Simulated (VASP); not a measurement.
# Si (Fmmm) in VASP: notebook, part 2 of 2

VASP 6.6.1. The steps go on from the part before.

## (5) Single point, PBE

Contents of INCAR:

```
SYSTEM = Si
PREC = Accurate ; ENCUT = 520
EDIFF = 1E-6 ; ISMEAR = 1
SIGMA = 0.1 ; LREAL = .FALSE.
LASPH = .TRUE. ; NELM = 100
ALGO = Normal ; ISIF = 2
LWAVE = .FALSE. ; LCHARG = .TRUE.
GGA = PE ; LELF = .TRUE.
LVHAR = .TRUE. ; NBANDS = 16
```

Contents of KPOINTS:

```
regular mesh
0
G
  8 8 8
  0 0 0
```

Contents of POSCAR:

```
Si
1.0
    5.3511466949      0.0000003674      0.0000001029
    4.0289886768      3.3457945853     -0.0000000032
    1.3221577131      0.1615227820      3.3418931979
Si
4
Direct
    0.7273940000      0.2726060000      0.7273940000
    0.2726060000      0.7273940000      0.2726060000
    0.7797690000      0.7797690000      0.2202310000
    0.2202310000      0.2202310000      0.7797690000
```

Potentials or basis: VASP PAW PBE potentials, release 64 (Si).

Run with:

```bash
$ cat potpaw_PBE.64/Si/POTCAR > POTCAR
$ mpirun -np 1 vasp_std > vasp.out
```

OUTCAR:

```text
SYSTEM = Si
   PREC = Accurate
   ENCUT = 520
   EDIFF = 1E-6
   ISMEAR = 1
   LREAL = .FALSE.
   LASPH = .TRUE.
   NELM = 100
   ISIF = 2
   GGA = PE

 ion  position               nearest neighbor table
   1  0.727  0.273  0.727-   2 2.42   2 2.43   2 2.43   4 2.51   3 2.51   4 2.87   3 2.87   2 2.90

   2  0.273  0.727  0.273-   1 2.42   1 2.43   1 2.43   3 2.51   4 2.51   3 2.87   4 2.87   1 2.90

   3  0.780  0.780  0.220-   4 2.48   4 2.48   2 2.51   1 2.51   4 2.72   4 2.72   2 2.87   1 2.87

   4  0.220  0.220  0.780-   3 2.48   3 2.48   1 2.51   2 2.51   3 2.72   3 2.72   1 2.87   2 2.87

  LATTYP: Found a face centered orthorhombic cell.
 ALAT       =     4.8445352692
 B/A-ratio  =     1.0981026658
 C/A-ratio  =     1.9168994723

  Lattice vectors:

 A1 = (   5.3511466949,   0.0000003674,   0.0000001029)
 A2 = (   4.0289886768,   3.3457945853,  -0.0000000032)
 A3 = (   1.3221577131,   0.1615227820,   3.3418931979)

Analysis of symmetry for initial positions (statically):
=====================================================================
 Subroutine PRICEL returns:
 Original cell was already a primitive cell.

 Routine SETGRP: Setting up the symmetry group for a
 face centered orthorhombic supercell.

 Subroutine GETGRP returns: Found  8 space group operations
 (whereof  8 operations were pure point group operations)
 out of a pool of  8 trial point group operations.

The static configuration has the point symmetry D_2h.

Analysis of symmetry for dynamics (positions and initial velocities):
=====================================================================
 Subroutine PRICEL returns:
 Original cell was already a primitive cell.

 Routine SETGRP: Setting up the symmetry group for a
 face centered orthorhombic supercell.

 Subroutine GETGRP returns: Found  8 space group operations
 (whereof  8 operations were pure point group operations)
 out of a pool of  8 trial point group operations.

The dynamic configuration has the point symmetry D_2h.

[... 118 lines left out ...]
   EFERMI_NEDOS =   21; number of points for ismear=-14 and -15
   IALGO  =     38    algorithm
   IMIX   =      4    mixing-type and parameters
     AMIX     =   0.40;   BMIX     =  1.00
     AMIX_MAG =   1.60;   BMIX_MAG =  1.00
  volume/ion in A,a.u.               =      14.96       100.94
  Fermi-wavevector in a.u.,A,eV,Ry     =   1.054715  1.993123 15.135454  1.112424
  Thomas-Fermi vector in A             =   2.189886
   LORBIT       =      0    0 simple, 1 ext, 2 COOP (PROOUT), +10 PAW based schemes
   GGA     = PE    functional components
   LHFCALC =     F    Hartree Fock is set to
   AEXX    =    0.0000 exact exchange contribution
   IVDW    =     0    specifies the selected vdW correction
   LEPSILON=     F    determine dielectric tensor
   LRPA    =     F    only Hartree local field effects (RPA)
 non-spin polarized calculation
 Methfessel and Paxton  Order N= 1 SIGMA  =   0.10
  energy-cutoff  :      520.00
  volume of cell :       59.83
 maximum number of plane-waves:      1630
   NGX = 19   NGY = 19   NGZ = 13

 number of electron      16.0000000 magnetization

 Free energy of the ion-electron system (eV)
  ---------------------------------------------------
  ext. energy  EPLUGINS =         0.00000000
  ---------------------------------------------------
  free energy    TOTEN  =       -20.47052697 eV

  energy without entropy =      -20.47040643  energy(sigma->0) =      -20.47048679

 E-fermi :   9.3512     XC(G=0): -10.9800

 val. band max:        9.3431345671   @ k =   0.1250   0.0000   0.1250
 cond. band min:       9.3799114288   @ k =   0.5000   0.5000   0.0000
 fundamental gap:      0.0367768617
 Fermi energy:         9.3511858563

 k-point     1 :       0.0000    0.0000    0.0000
  band No.  band energies     occupation
      1      -4.5259      2.00000
      2       1.5966      2.00000
      3       2.5373      2.00000
      4       6.6462      2.00000
      5       7.0946      2.00000
      6       7.1060      2.00000
[... 433 lines left out ...]
      3       1.9893      2.00000
      4       2.7319      2.00000
      5       5.3661      2.00000
      6       6.9296      2.00000
[... 8 lines left out ...]
     15      16.5794      0.00000
     16      17.0163      0.00000

 [... further k-points ...]
[... 5 lines left out ...]
  --------------------------------------------------------------------------------------
  -------------------------------------------------------------------------------------
  Total        1.0027087      1.3581683      1.3537906     -0.1811218      0.0452880      0.1900874
  in kB       26.8501504     36.3685115     36.2512857     -4.8500115      1.2127051      5.0900864
  external PRESSURE =      33.1566492 kB  Pullay stress =       0.0000000 kB

 VOLUME and BASIS-vectors are now :
 -----------------------------------------------------------------------------
  energy-cutoff  :      520.00
  volume of cell :       59.83
      direct lattice vectors                 reciprocal lattice vectors
     5.351146695  0.000000367  0.000000103     0.186875850 -0.225034940 -0.063057394
     4.028988677  3.345794585 -0.000000003    -0.000000020  0.298882689 -0.014445805
     1.322157713  0.161522782  3.341893198    -0.000000006  0.000000007  0.299231587

 POSITION                                       TOTAL-FORCE (eV/Angst)
 -----------------------------------------------------------------------------------
      5.95245      1.02957      2.43087         0.011032     -0.013285      0.013942
      4.74985      2.47774      0.91102        -0.011032      0.013285     -0.013942
      7.60552      2.64452      0.73599        -0.100063     -0.039542      0.041499
      3.09677      0.86280      2.60590         0.100063      0.039542     -0.041499
 -----------------------------------------------------------------------------------
    total drift:                               -0.000000      0.000000     -0.000000

  FREE ENERGIE OF THE ION-ELECTRON SYSTEM (eV)
  ---------------------------------------------------
  free  energy   TOTEN  =       -20.4705269664 eV

  energy  without entropy=      -20.4704064347  energy(sigma->0) =      -20.47048679
```

OSZICAR:

```text
N       E                     dE             d eps       ncg     rms          rms(c)
DAV:   1     0.195864299230E+02    0.19586E+02   -0.61186E+03  3040   0.843E+02
DAV:   2    -0.192716676412E+02   -0.38858E+02   -0.35692E+02  4024   0.121E+02
DAV:   3    -0.205121809603E+02   -0.12405E+01   -0.12237E+01  4232   0.188E+01
DAV:   4    -0.205200619990E+02   -0.78810E-02   -0.78786E-02  3688   0.197E+00
DAV:   5    -0.205201221154E+02   -0.60116E-04   -0.60112E-04  4168   0.151E-01    0.602E+00
DAV:   6    -0.204845623856E+02    0.35560E-01   -0.24223E-02  3960   0.101E+00    0.355E+00
DAV:   7    -0.204706988903E+02    0.13863E-01   -0.22269E-02  3928   0.853E-01    0.304E-01
DAV:   8    -0.204705561410E+02    0.14275E-03   -0.15331E-03  3904   0.235E-01    0.210E-01
DAV:   9    -0.204705279419E+02    0.28199E-04   -0.17609E-04  3952   0.859E-02    0.389E-02
DAV:  10    -0.204705279359E+02    0.59167E-08   -0.20449E-05  3848   0.264E-02    0.187E-02
DAV:  11    -0.204705269664E+02    0.96953E-06   -0.21509E-06  3648   0.928E-03
   1 F= -.20470527E+02 E0= -.20470487E+02  d E =-.120532E-03
```

Run time: 1.7 min. Hardware: 1 thread of Intel Xeon 8259CL, shared host; peak memory 0.22 GiB.

What came out:

```
Free energy            : -20.4705 eV
Pressure               : 3.3 GPa
Largest force          : 0.115 eV/Å
Band gap on the k mesh : zero (bands 8 and 9 overlap by 3.75 eV)
```

Forces on the atoms (eV/Å):
```
Si   0.011 -0.013  0.014
Si  -0.011  0.013 -0.014
Si  -0.100 -0.040  0.041
Si   0.100  0.040 -0.041
```

Caveat: the cell stands under pressure.

## (6) Summary

| smearing | gap on the mesh (eV) | pressure (GPa) | largest force (eV/Å) |
| --- | --- | --- | --- |
| methfessel-paxton 0.5 eV | none | 3.2 | 0.12 |
| methfessel-paxton 0.3 eV | none | 3.3 | 0.11 |
| methfessel-paxton 0.2 eV | none | 3.3 | 0.11 |
| methfessel-paxton 0.1 eV | none | 3.3 | 0.12 |

Alike in all rows: task single point; level PBE; potentials or basis VASP PAW PBE potentials, release 64 (Si); no spin polarisation; cell as given; k mesh 8 × 8 × 8; cutoff (eV) 520.

Caveats: the cell stands under pressure; so wide a smearing shifts energies and pressures (at least some runs).

Total energies depend on the potentials used, so only differences within one code and one set of settings carry meaning.
